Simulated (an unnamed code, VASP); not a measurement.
# One calculation of NaAl3, two programs

INCAR

```
  PREC = Accurate
  ENCUT = 520
  EDIFF = 1E-7
  ISMEAR = 0
  SIGMA = 0.1
  LREAL = F
  LASPH = T
  NELM = 100
  ALGO = Normal
  ISIF = 2
  LWAVE = F
  LCHARG = F
  GGA = PE
  NBANDS = 16
```

Contents of KPOINTS:

```
Automatic mesh
0
Gamma
  12 12 12
```

The input POSCAR:

```
NaAl3
1.0
   -2.0395466567      2.2050915047      4.0406653291
    2.0395466567     -2.2050915047      4.0406653291
    1.9458246890      2.1113695371     -4.0406653291
Na Al
1 3
Direct
    0.0166465647      0.0006903322      0.0173368969
    0.7482465660      0.2427236467      0.4910898494
    0.2483662027      0.7428432835      0.4910898494
    0.4867406666      0.5137427376      0.0004834042
```

Input for the unnamed code:

```yaml
crystal:
  lattice:
    - [-2.0395466567, 2.2050915047, 4.0406653291]
    - [2.0395466567, -2.2050915047, 4.0406653291]
    - [1.945824689, 2.1113695371, -4.0406653291]
  atoms:
    - { symbol: Na, position: [0.0166465647, 0.0006903322, 0.0173368969] }
    - { symbol: Al, position: [0.748246566, 0.2427236467, 0.4910898494] }
    - { symbol: Al, position: [0.2483662027, 0.7428432835, 0.4910898494] }
    - { symbol: Al, position: [0.4867406666, 0.5137427376, 0.0004834042] }
basis:
  ecutwfc: 420
kpoints:
  mp_grid: { grid: [12, 12, 12] }
hamiltonian:
  xc: pbe
scf:
  occupations: { method: gaussian, width: 0.1 }
output:
  forces: true
  stress: true
  eigenvalues: true
  populations: true
```

Alike in both runs: task single point; functional PBE; k mesh 12 × 12 × 12; occupations gaussian, width 0.1 eV; no spin polarisation.

|  | VASP | unnamed code |
| --- | --- | --- |
| version | VASP 6.6.1 | unnamed code |
| potentials or method | VASP PAW PBE potentials, release 64 (Na_pv, Al) | scalar-relativistic, plane waves, PAW |
| plane-wave cutoff (eV) | 520 | 420 |
| valence electrons in the cell | 16 | 18 |

|  | VASP | unnamed code | unnamed code less VASP |
| --- | --- | --- | --- |
| gap on the k mesh at the Fermi level (eV) | none | none | - |
| pressure (GPa) | 6.2 | 6.2 | -0.02 |
| largest component of the traceless stress (GPa) | 3.65 | 3.64 | -0.010 |
| rms of the force components (eV/Å) | 0.230 | 0.229 | -0.0008 |

Atom by atom the forces differ by 0.001 eV/Å (rms over components). A gap of «none» marks a metal or a gap that the smearing closes. The two sets of potentials don't hold the same shells in valence.

Cost of the runs:

- unnamed code: 100 s of wall time on 1 thread (processor not recorded), started by `dft run input.yaml --threads 1 --pin off --max-ram 1331MiB --backend cpu --events-out ev --progress --plain --runs-dir out`.

Each run was timed once on a shared host, so it is rough. A run may also have computed things that aren't shown. The unnamed code was a development build. These times show the scale of the cost.
